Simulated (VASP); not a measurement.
A run of VASP 6.6.1:

INCAR

```
SYSTEM = SnCl
PREC     = Accurate       ! precision mode
ENCUT    = 520            ! plane-wave cutoff, eV
EDIFF    = 1E-7           ! SCF threshold, eV
ISMEAR   = -1             ! smearing method
SIGMA    = 0.05           ! smearing width, eV
LREAL    = .FALSE.        ! projectors in reciprocal space
LASPH    = .TRUE.         ! aspherical terms in the spheres
NELM     = 80             ! most SCF steps
ALGO     = Normal         ! electronic algorithm
ISIF     = 2              ! what is computed and relaxed
LWAVE    = .FALSE.        ! write WAVECAR
LCHARG   = .TRUE.         ! write CHGCAR
GGA      = PE             ! functional
LELF     = .TRUE.         ! ELF
LVHAR    = .TRUE.       
NBANDS   = 29             ! bands
```

Contents of KPOINTS:

```
Automatic mesh
0
G
  9 9 3
  0 0 0
```

The input POSCAR:

```
SnCl
1.0
    3.4975457026      0.0000000000      0.0000000000
   -1.7487728513      3.0289634293      0.0000000000
    0.0000000000      0.0000000000     10.0622090000
Sn Cl
2 2
Direct
    0.6513950000      0.3195200000      0.8192230000
    0.3297370000      0.6699120000      0.3206970000
    0.6793670000      0.3589000000      0.5579090000
    0.3279490000      0.6588640000      0.0523980000
```

Potentials or basis: VASP PAW PBE potentials, release 64 (Sn_d, Cl).

Run with:

```console
$ cat potpaw_PBE.64/Sn_d/POTCAR potpaw_PBE.64/Cl/POTCAR > POTCAR
$ mpirun -np 1 vasp_std > vasp.out
```

Hardware: 1 thread of Intel(R) Xeon(R) Platinum 8488C (Sapphire Rapids), on a shared host.

Question: Estimate the wall time of this run.

Answer: Wall time 8.7 min on 1 thread of Intel(R) Xeon(R) Platinum 8488C (Sapphire Rapids), with other jobs on the host, peak memory 0.45 GiB. Counts: scf iterations 15, k points 122.
